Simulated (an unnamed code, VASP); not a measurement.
# ZnH2S2 in two plane-wave programs, part 2 of 2

One calculation is typed for both programs; each brings its own data sets. How far apart do they land? The cell is taken from a series of runs on this material, whose earlier steps may have relaxed, scaled, displaced or heated it; both programs get it as it stands.

VASP 6.6.1 and the unnamed code.

So far. Step 2 (VASP: single point, PBE): The run ends at a pressure of -0.36 GPa, with forces up to 0.063 eV/Å.

The structure was built from a prototype and need not be the compound's stable phase.

### 5. VASP: single point, revPBE

Level of this step: revPBE; plane waves and PAW (Zn, S, H) (VASP).

A single point takes one fixed geometry, so differences don't come from the geometry; what else differs is listed under the comparison.

Contents of INCAR:

```
SYSTEM = ZnH2S2
PREC = Accurate
ENCUT = 400
EDIFF = 1E-06
NELM = 120
ISMEAR = 0
SIGMA = 0.01
LREAL = .FALSE.
ALGO = Normal
GGA = RE
NBANDS = 19
LORBIT = 11
LWAVE = .FALSE.
LCHARG = .FALSE.
ISIF = 2
LASPH = .TRUE.
GGA_COMPAT = .FALSE.
EFERMI = MIDGAP
KPAR = 2
```

Contents of POSCAR:

```
ZnH2S2
1.0
    3.3833588241     -1.9492828692     -0.0045388384
    3.3833588241      1.9492828692     -0.0045388384
   -0.0079563961      0.0000000000      6.2767152322
Zn S H
1 2 2
Direct
    0.0000000000      0.0000000000      0.0000000000
    0.6671533271      0.6671533271      0.1910309044
    0.3328466729      0.3328466729      0.8089690956
    0.6668062297      0.6668062297      0.4071887806
    0.3331937703      0.3331937703      0.5928112194
```

Contents of KPOINTS:

```
Automatic mesh
0
Gamma
7 7 4
0 0 0
```

Potentials, in the order of the species: Zn, S and H (PBE family, release 64).

Command:

```bash
mpirun -np 2 vasp_std
```

Numbers of over 12 decimals in the logs are rounded to 6 here.

What it wrote:

```text
[banner, memory and clock lines left out]
running    2 mpi-ranks, on    1 nodes
[...]
|                                                                             |
|               ----> ADVICE to this user running VASP <----                  |
|                                                                             |
|     You enforced a specific xc type in the INCAR file but a different       |
|     [... a line on the potential file left out ...]
|     I HOPE YOU KNOW WHAT YOU ARE DOING!                                     |
|                                                                             |

 LDA part: xc-table for (Slater+PW92), standard interpolation
 POSCAR, INCAR and KPOINTS ok, starting setup
[...]
entering main loop
       N       E                     dE             d eps       ncg     rms          rms(c)
DAV:   1     0.140438625508E+03    0.14044E+03   -0.10501E+04  2280   0.113E+03
DAV:   2    -0.413186459452E+01   -0.14457E+03   -0.13940E+03  2566   0.257E+02
DAV:   3    -0.172394055516E+02   -0.13108E+02   -0.13046E+02  2914   0.830E+01
DAV:   4    -0.174455519461E+02   -0.20615E+00   -0.20598E+00  2781   0.107E+01
[...]
DAV:  12    -0.166519487331E+02   -0.26292E-04   -0.76363E-05  2990   0.664E-02    0.281E-02
DAV:  13    -0.166519679386E+02   -0.19205E-04   -0.28870E-05  2364   0.660E-02    0.431E-03
DAV:  14    -0.166519685134E+02   -0.57480E-06   -0.12757E-06  2560   0.147E-02
   1 F= -.16651969E+02 E0= -.16651969E+02  d E =0.000000E+00
```

OUTCAR, selected parts (step 5):

```text
  Total        0.6114324      0.6123608      0.2460190      0.0000000      0.0000000     -0.0001783
  in kB       11.8324435     11.8504097      4.7609601      0.0000000      0.0000000     -0.0034508
  external PRESSURE =       9.4812711 kB  Pullay stress =       0.0000000 kB

 POSITION                                       TOTAL-FORCE (eV/Angst)
 -----------------------------------------------------------------------------------
      0.00000      0.00000      0.00000         0.000000      0.000000     -0.000000
      4.51292      0.00000      1.19299        -0.003132      0.000000      0.205557
      2.24584      0.00000      5.07465         0.003132      0.000000     -0.205557
      4.50885      0.00000      2.54975         0.000354      0.000000     -0.117363
      2.24991      0.00000      3.71788        -0.000354      0.000000      0.117363
 -----------------------------------------------------------------------------------
    total drift:                               -0.000000      0.000000     -0.000000

  FREE ENERGIE OF THE ION-ELECTRON SYSTEM (eV)
  ---------------------------------------------------
  free  energy   TOTEN  =       -16.6519685134 eV

  energy  without entropy=      -16.6519685134  energy(sigma->0) =      -16.65196851

[... 2 parts as in an earlier step ...]

[... 1 further part left out ...]
[key lines of the parts left out:]
E-fermi :   2.2528
```

The run ends at a pressure of 0.95 GPa, with forces up to 0.21 eV/Å.

### 6. The unnamed code: single point, revPBE

The same cell, functional and mesh now go to the unnamed code, which takes its cutoff from its data sets.

The cell is taken from a series of runs on this material, whose earlier steps may have relaxed, scaled, displaced or heated it; both programs get it as it stands.

Contents of input.yaml:

```yaml
crystal:
  lattice:
    - [3.3833588241, -1.9492828692, -0.0045388384]
    - [3.3833588241, 1.9492828692, -0.0045388384]
    - [-0.0079563961, 0.0, 6.2767152322]
  atoms:
    - { symbol: Zn, position: [0.0, 0.0, 0.0] }
    - { symbol: S, position: [0.6671533271, 0.6671533271, 0.1910309044] }
    - { symbol: S, position: [0.3328466729, 0.3328466729, 0.8089690956] }
    - { symbol: H, position: [0.6668062297, 0.6668062297, 0.4071887806] }
    - { symbol: H, position: [0.3331937703, 0.3331937703, 0.5928112194] }
kpoints:
  mp_grid: { grid: [7, 7, 4] }
scf:
  occupations: { method: fixed }
hamiltonian:
  xc: revpbe
  pseudopotentials: { kind: paw }
output:
  optics:
    e_range: [0, 20]
    de: 0.05
    sigma: 0.2
    nscf_kmesh: { grid: [8, 8, 4] }
    bands: auto
```

Command:

```bash
dft run input.yaml --threads 2 --pin off --max-ram 5120MiB --backend cpu --events-out ev --progress --plain --runs-dir out
```

What it wrote:

```text
[...]
Crystal: 5 atoms, lattice volume = 82.791 Å³
Basis set: ecut = 420 eV, 1641 PW (Γ)
Bands: 18, of which v1, the nominal top of the filled ones, is band 13 counted from 1 (12 counted from 0)
Symmetry: 4 space group operations
[...]
k-points: 60 of 196
[...]
--- Band table (eV; the first three rows and the last of 60) ---
  k-point 0: bands = [... 9 lower, 2.6163, 2.6230, 2.7491, 2.7540, 5.5611, 6.6793, 8.6290, 9.8725, ... 1 higher]
  k-point 1: bands = [... 9 lower, 2.5933, 2.5984, 2.7775, 2.7839, 6.1161, 6.8360, 8.4858, 9.7631, ... 1 higher]
  k-point 2: bands = [... 9 lower, 2.5759, 2.5800, 2.8002, 2.8074, 6.8647, 7.0368, 8.5213, 8.6673, ... 1 higher]
  k-point 59: bands = [... 9 lower, -0.3494, 0.9480, 1.4413, 2.6425, 6.8949, 7.6763, 8.1574, 10.0734, ... 1 higher]
[key lines of the parts left out:]
SCF converged after 11 iterations
Free energy (F): -5165.192493 eV
Fermi energy:    3.169499 eV
```

Run time: 37 s. Hardware: 2 threads of Intel Xeon Platinum 8559C (Emerald Rapids), shared host; peak memory 1.2 GiB.

### 7. Comparison

What differs besides the data sets and the points named for the pairs above, as far as they apply: the unnamed code makes its cores anew for this functional, VASP keeps those of its PBE data sets. Total energies have different zeros and are not compared.

Compared:

| quantity | unnamed code | VASP | difference |
| --- | --- | --- | --- |
| gap on the k mesh (eV) | 2.392 | 2.400 | -0.008 |

A gap on the mesh is an upper bound, since the band edges may lie between its points.

### 8. What came out

- difference in gap on the k mesh (single point, PBE): -0.0083 eV
- difference in gap on the k mesh (single point, revPBE): -0.0084 eV

**Reading.** The difference in gap on the k mesh is -0.0084 eV (single point, revPBE), within the 0.08 eV picked in this series as the mark of a large difference. Such differences can come from data sets, numerical settings and the points named under the comparisons, not from the functional's error against experiment.

[Lines on the potential files, build, host, timing and source positions are cut from VASP's logs without a mark.]

[Logs are printed without paths, hosts, clocks, repeated set-up lines and the standing remarks that a program may print on its own settings, such as how far it seeks lower states.]

[Hosts, paths, dates, database ids (printed as entryN), source tags and the programs' standing remarks are cut or masked in the printed files.]

[VASP runs that did not converge can be left out without a line of their own.]
